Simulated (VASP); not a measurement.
# Mg5Cd (P-6m2) in VASP: a series of runs, part 2 of 2

VASP 6.6.1. Earlier steps stand in the parts before.

### Step 4. Single point, r2SCAN

This run uses another cell than the first one, of 24.48 Å³/atom, 1.049 times its volume.

The input, POSCAR:

```
Mg5Cd
1.0
    3.2258339687      0.0000000000      0.0000000000
   -1.6129164721      2.7936540316      0.0000000000
    0.0000000000      0.0000000000     16.3010753994
Mg Cd
5 1
Direct
    0.6666666667      0.3333333333      0.8349520000
    0.0000000000      0.0000000000      0.6673210000
    0.6666666667      0.3333333333      0.5000000000
    0.0000000000      0.0000000000      0.3326790000
    0.6666666667      0.3333333333      0.1650480000
    0.0000000000      0.0000000000      0.0000000000
```

The input, INCAR.step1:

```
PREC = Accurate
ENCUT = 520
ISMEAR = -1
SIGMA = 0.1
LREAL = F
LASPH = T
NELM = 100
NBANDS = 20
GGA = PE
ALGO = Normal
EDIFF = 1E-4
LWAVE = T
LCHARG = F
```

The input, INCAR.step2:

```
PREC = Accurate
ENCUT = 520
EDIFF = 1E-6
ISMEAR = -1
SIGMA = 0.1
LREAL = F
LASPH = T
NELM = 100
ALGO = Normal
ISIF = 2
LWAVE = F
LCHARG = F
METAGGA = R2SCAN
LMIXTAU = T
NBANDS = 20
ISTART = 1
```

The input, KPOINTS:

```
Automatic mesh
0
Gamma
  8 8 2
```

Potentials or basis: VASP PAW PBE potentials, release 64 (Mg, Cd).

Started as:

```console
$ cat potpaw_PBE.64/Mg/POTCAR potpaw_PBE.64/Cd/POTCAR > POTCAR
$ cp INCAR.step1 INCAR
$ mpirun -np 1 vasp_std > vasp.out
$ cp INCAR.step2 INCAR
$ mpirun -np 1 vasp_std > vasp.out
```

OUTCAR:

```text
PREC = Accurate
   ENCUT = 520
   EDIFF = 1E-6
   ISMEAR = -1
   LREAL = F
   LASPH = T
   NELM = 100
   ISIF = 2
   METAGGA = R2SCAN
   ISTART = 1

 ion  position               nearest neighbor table
   1  0.667  0.333  0.835-   6 3.27   6 3.27   6 3.27   2 3.31   2 3.31   2 3.31
   2  0.000  0.000  0.667-   3 3.30   3 3.30   3 3.30   1 3.31   1 3.31   1 3.31
   3  0.667  0.333  0.500-   2 3.30   4 3.30   2 3.30   4 3.30   2 3.30   4 3.30
   4  0.000  0.000  0.333-   3 3.30   3 3.30   3 3.30   5 3.31   5 3.31   5 3.31
   5  0.667  0.333  0.165-   6 3.27   6 3.27   6 3.27   4 3.31   4 3.31   4 3.31
   6  0.000  0.000  0.000-   1 3.27   5 3.27   1 3.27   5 3.27   1 3.27   5 3.27

  LATTYP: Found a hexagonal cell.
 ALAT       =     3.2258339687
 C/A-ratio  =     5.0532902677

  Lattice vectors:

 A1 = (   3.2258339687,   0.0000000000,   0.0000000000)
 A2 = (  -1.6129164721,   2.7936540316,   0.0000000000)
 A3 = (   0.0000000000,   0.0000000000,  16.3010753994)

Analysis of symmetry for initial positions (statically):
=====================================================================
 Subroutine PRICEL returns:
 Original cell was already a primitive cell.

 Routine SETGRP: Setting up the symmetry group for a
 hexagonal supercell.

 Subroutine GETGRP returns: Found 12 space group operations
 (whereof 12 operations were pure point group operations)
 out of a pool of 24 trial point group operations.

The static configuration has the point symmetry D_3h.

Analysis of symmetry for dynamics (positions and initial velocities):
=====================================================================
 Subroutine PRICEL returns:
 Original cell was already a primitive cell.

 Routine SETGRP: Setting up the symmetry group for a
 hexagonal supercell.
[... 125 lines left out ...]
   IALGO  =     38    algorithm
   IMIX   =      4    mixing-type and parameters
     AMIX     =   0.40;   BMIX     =  1.00
     AMIX_MAG =   1.60;   BMIX_MAG =  1.00
  volume/ion in A,a.u.               =      24.48       165.23
  Fermi-wavevector in a.u.,A,eV,Ry     =   0.869372  1.642874 10.283377  0.755807
  Thomas-Fermi vector in A             =   1.988184
   LORBIT       =      0    0 simple, 1 ext, 2 COOP (PROOUT), +10 PAW based schemes
   METAGGA = R2SCAN    functional components
   LHFCALC =     F    Hartree Fock is set to
   AEXX    =    0.0000 exact exchange contribution
   IVDW    =     0    specifies the selected vdW correction
   LEPSILON=     F    determine dielectric tensor
   LRPA    =     F    only Hartree local field effects (RPA)
 non-spin polarized calculation
  energy-cutoff  :      520.00
  volume of cell :      146.90
 maximum number of plane-waves:      3992
 NGX is ok and might be reduce to    24
   NGX = 11   NGY = 11   NGZ = 61

 number of electron      22.0000000 magnetization

 Free energy of the ion-electron system (eV)
  ---------------------------------------------------
  ext. energy  EPLUGINS =         0.00000000
  ---------------------------------------------------
  free energy    TOTEN  =       -40.82277393 eV

  energy without entropy =      -40.76518886  energy(sigma->0) =      -40.79398140

 E-fermi :   2.3238     XC(G=0):  -9.2318

 val. band max:        2.1044176446   @ k =   0.3750   0.2500   0.5000
 cond. band min:       2.3344608781   @ k =   0.0000   0.0000   0.5000
 fundamental gap:      0.2300432335
 Fermi energy:         2.3238199109

 k-point     1 :       0.0000    0.0000    0.0000
  band No.  band energies     occupation
      1      -7.1880      2.00000
      2      -6.9153      2.00000
      3      -6.9153      2.00000
      4      -6.5476      2.00000
      5      -6.5476      2.00000
      6      -5.3021      2.00000
[... 449 lines left out ...]
     19       5.1260      0.00000
     20       5.2160      0.00000

------------------------ aborting loop because EDIFF is reached ----------------------------------------

  FORCE on cell =-STRESS in cart. coord.  units (eV):
  Direction    XX          YY          ZZ          XY          YZ          ZX
  --------------------------------------------------------------------------------------
  -------------------------------------------------------------------------------------
  Total       -2.0231441     -2.0231439     -5.6237288     -0.0000004      0.0000000      0.0000000
  in kB      -22.0651305    -22.0651284    -61.3343915     -0.0000040      0.0000000      0.0000000
  external PRESSURE =     -35.1548835 kB  Pullay stress =       0.0000000 kB

 VOLUME and BASIS-vectors are now :
 -----------------------------------------------------------------------------
  energy-cutoff  :      520.00
  volume of cell :      146.90
      direct lattice vectors                 reciprocal lattice vectors
     3.225833969  0.000000000  0.000000000     0.309997356  0.178977008  0.000000000
    -1.612916472  2.793654032  0.000000000     0.000000000  0.357954131  0.000000000
     0.000000000  0.000000000 16.301075399     0.000000000  0.000000000  0.061345646

 POSITION                                       TOTAL-FORCE (eV/Angst)
 -----------------------------------------------------------------------------------
      1.61292      0.93122     13.61062         0.000000     -0.000000      0.129701
      0.00000      0.00000     10.87805        -0.000000      0.000000      0.011046
      1.61292      0.93122      8.15054        -0.000000     -0.000000      0.000000
      0.00000      0.00000      5.42303        -0.000000      0.000000     -0.011046
      1.61292      0.93122      2.69046        -0.000000      0.000000     -0.129701
      0.00000      0.00000      0.00000         0.000000     -0.000000      0.000000
 -----------------------------------------------------------------------------------
    total drift:                                0.000003     -0.000001     -0.000000

  FREE ENERGIE OF THE ION-ELECTRON SYSTEM (eV)
  ---------------------------------------------------
  free  energy   TOTEN  =       -40.8227739309 eV

  energy  without entropy=      -40.7651888630  energy(sigma->0) =      -40.79398140
```

OSZICAR.step1:

```text
N       E                     dE             d eps       ncg     rms          rms(c)
DAV:   1     0.781223975589E+02    0.78122E+02   -0.82023E+03   800   0.868E+02
DAV:   2    -0.476527451339E+01   -0.82888E+02   -0.79490E+02   872   0.179E+02
DAV:   3    -0.850299575606E+01   -0.37377E+01   -0.36963E+01  1056   0.360E+01
DAV:   4    -0.852165852218E+01   -0.18663E-01   -0.18644E-01   952   0.236E+00
DAV:   5    -0.852177993686E+01   -0.12141E-03   -0.12141E-03   984   0.205E-01    0.249E+00
DAV:   6    -0.844697440640E+01    0.74806E-01   -0.18298E+00   880   0.579E+00    0.265E+00
DAV:   7    -0.838589058415E+01    0.61084E-01   -0.40593E-01   908   0.147E+00    0.184E+00
DAV:   8    -0.837628190355E+01    0.96087E-02   -0.30828E-02   948   0.925E-01    0.598E-01
DAV:   9    -0.837179378333E+01    0.44881E-02   -0.25807E-02   960   0.534E-01    0.678E-02
DAV:  10    -0.837181008780E+01   -0.16304E-04   -0.77567E-04   908   0.162E-01
   1 F= -.83718101E+01 E0= -.83399853E+01  d E =-.636495E-01
```

Run time: 1.7 min. Hardware: 1 thread of Intel Xeon 6975P-C (Granite Rapids), shared host; peak memory 0.3 GiB.

Results:

```yaml
Free_energy: -40.8228 eV
Pressure: -3.5 GPa
Largest_force: 0.130 eV/Å
Band_gap_on_the_k_mesh: none (metal or under the smearing width)
```

Forces in eV/Å, atoms in the order of the input:
```
Mg   0.000  0.000  0.130
Mg   0.000  0.000  0.011
Mg   0.000  0.000  0.000
Mg   0.000  0.000 -0.011
Mg   0.000  0.000 -0.130
Cd   0.000  0.000  0.000
```

Caveat: the PAW data sets were made with another functional, which shifts forces and pressure a little.

### Step 5. Single point, r2SCAN

This run uses another cell than the first one, of 25.05 Å³/atom, 1.073 times its volume.

POSCAR: that of step 4 with these lines changed.

```diff
@@ -2,5 +2,5 @@
 1.0
-    3.2258339687      0.0000000000      0.0000000000
-   -1.6129164721      2.7936540316      0.0000000000
-    0.0000000000      0.0000000000     16.3010753994
+    3.2506490513      0.0000000000      0.0000000000
+   -1.6253240095      2.8151445225      0.0000000000
+    0.0000000000      0.0000000000     16.4264732149
 Mg Cd
```

The input, INCAR.step1:

```
SYSTEM = Mg5Cd
PREC     = Accurate       ! precision mode
ENCUT    = 520            ! plane-wave cutoff, eV
ISMEAR   = -1             ! smearing method
SIGMA    = 0.1            ! smearing width, eV
LREAL    = .False.        ! projectors in reciprocal space
LASPH    = .True.         ! aspherical terms in the spheres
NELM     = 80             ! most SCF steps
NBANDS   = 20             ! bands
GGA      = PE             ! functional
ALGO     = Normal         ! electronic algorithm
EDIFF    = 1E-4           ! SCF threshold, eV
LWAVE    = .True.         ! write WAVECAR
LCHARG   = .False.        ! write CHGCAR
```

The input, INCAR.step2:

```
SYSTEM = Mg5Cd
PREC     = Accurate       ! precision mode
ENCUT    = 520            ! plane-wave cutoff, eV
EDIFF    = 1E-6           ! SCF threshold, eV
ISMEAR   = -1             ! smearing method
SIGMA    = 0.1            ! smearing width, eV
LREAL    = .False.        ! projectors in reciprocal space
LASPH    = .True.         ! aspherical terms in the spheres
NELM     = 80             ! most SCF steps
ALGO     = Normal         ! electronic algorithm
ISIF     = 2              ! what is computed and relaxed
LWAVE    = .False.        ! write WAVECAR
LCHARG   = .False.        ! write CHGCAR
METAGGA  = R2SCAN         ! meta-GGA
LMIXTAU  = .True.       
NBANDS   = 20             ! bands
ISTART   = 1
```

The input, KPOINTS:

```
regular mesh
0
Gamma
  8 8 2
  0 0 0
```

Started as:

```console
$ cat potpaw_PBE.64/Mg/POTCAR potpaw_PBE.64/Cd/POTCAR > POTCAR
$ cp INCAR.step1 INCAR
$ mpirun -np 1 vasp_std > vasp.out
$ cp INCAR.step2 INCAR
$ mpirun -np 1 vasp_std > vasp.out
```

Wall time 82 s (1 thread of Intel Xeon 6975P-C (Granite Rapids), shared host); peak memory 0.31 GiB.

The run converged. Its results:

```yaml
Free_energy: -40.7414 eV
Pressure: -4.1 GPa
Largest_force: 0.128 eV/Å
Band_gap_on_the_k_mesh: none (metal or under the smearing width)
```

Forces in eV/Å, atoms in the order of the input:
```
Mg   0.000  0.000  0.128
Mg   0.000  0.000  0.009
Mg   0.000  0.000  0.000
Mg   0.000  0.000 -0.009
Mg   0.000  0.000 -0.128
Cd   0.000  0.000  0.000
```

Stress tensor (GPa, compression positive):
```
-2.85  0.00  0.00
 0.00 -2.85  0.00
 0.00  0.00 -6.61
```

Levels at points of the mesh, in eV from the Fermi level:
```
           k point  band 8  band 9  band 10  band 11  band 12  band 13  band 14  band 15
(0.00, 0.00, 0.00)   -6.48   -4.87    -4.74    -2.04    -1.61     2.11     2.38     7.04
(0.50, 0.00, 0.00)   -1.70   -1.63    -1.62    -1.51     0.05     0.25     0.28     0.61
(0.00, 0.00, 0.50)   -5.95   -5.75    -3.49    -3.44     0.01     0.17     4.47     4.83
(0.50, 0.00, 0.50)   -2.01   -1.89    -1.20    -1.18    -0.59    -0.24     1.35     1.43
```

Caveat: the PAW data sets were made with another functional, which shifts forces and pressure a little.

### Step 6. The runs side by side

```csv
cell,gap on the mesh (eV),pressure (GPa),largest force (eV/Å)
"P-6m2, 23.35 Å³/atom",none,-2.1,0.13
"P-6m2, 23.91 Å³/atom",none,-2.8,0.13
"P-6m2, 24.48 Å³/atom",none,-3.5,0.13
"P-6m2, 25.05 Å³/atom",none,-4.1,0.13
```

Alike in all rows: task single point; level r2SCAN; potentials or basis VASP PAW PBE potentials, release 64 (Mg, Cd); no spin polarisation; k mesh 8 × 8 × 2; cutoff (eV) 520; smearing fermi-dirac 0.1 eV.

Every run on the cell as given and a fine mesh finds a metal.

Caveats: the PAW data sets were made with another functional, which shifts forces and pressure a little.

Absolute energies hang on the potentials; compare differences alone.
